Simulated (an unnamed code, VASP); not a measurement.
**YIn in VASP and in the unnamed code**

```
Y In
1.0
     4.07895    0.00000    0.00000
     0.00000    4.07895    0.00000
     0.00000    0.00000    3.54950
Y In
1 1
Direct
  0.50000 0.50000 0.50000
  0.00000 0.00000 0.00000
```

Alike in both runs: task single point; functional PBEsol; k mesh 14 × 14 × 14; occupations gaussian, width 0.15 eV; no spin polarisation.

|  | VASP | unnamed code |
| --- | --- | --- |
| version | VASP 6.6.1 | unnamed code |
| potentials or method | VASP PAW PBE potentials, release 64 (Y_sv, In_d), cutoff 520 eV | scalar-relativistic, plane waves, PAW |
| valence electrons in the cell | 24 | 24 |

```tsv
	VASP	unnamed code	unnamed code less VASP
gap on the k mesh at the Fermi level (eV)	none	none	-
pressure (GPa)	-6.8	-6.7	+0.04
traceless stress, the component that is largest in VASP (GPa)	1.86	1.86	+0.003
```

VASP's potentials were made for PBE, not for PBEsol. A gap of «none» marks a metal or a gap that the smearing closes.

How long it took:

|  | VASP | unnamed code |
| --- | --- | --- |
| wall time | not given | 7 s |
| run on | 1 core | 1 thread |
| processor | Intel Xeon 6975P-C | Intel Xeon 6975P-C (Granite Rapids) |
| launch command | `mpirun -np 1 vasp_std > vasp.out` | `dft run input.yaml --threads 1 --pin off --max-ram 2048MiB --backend cpu --events-out ev --progress --plain --runs-dir out` |

Each run was timed once on a shared host, so it is rough. A run may also have computed things that aren't shown. The unnamed code was a development build. These times show the scale of the cost.
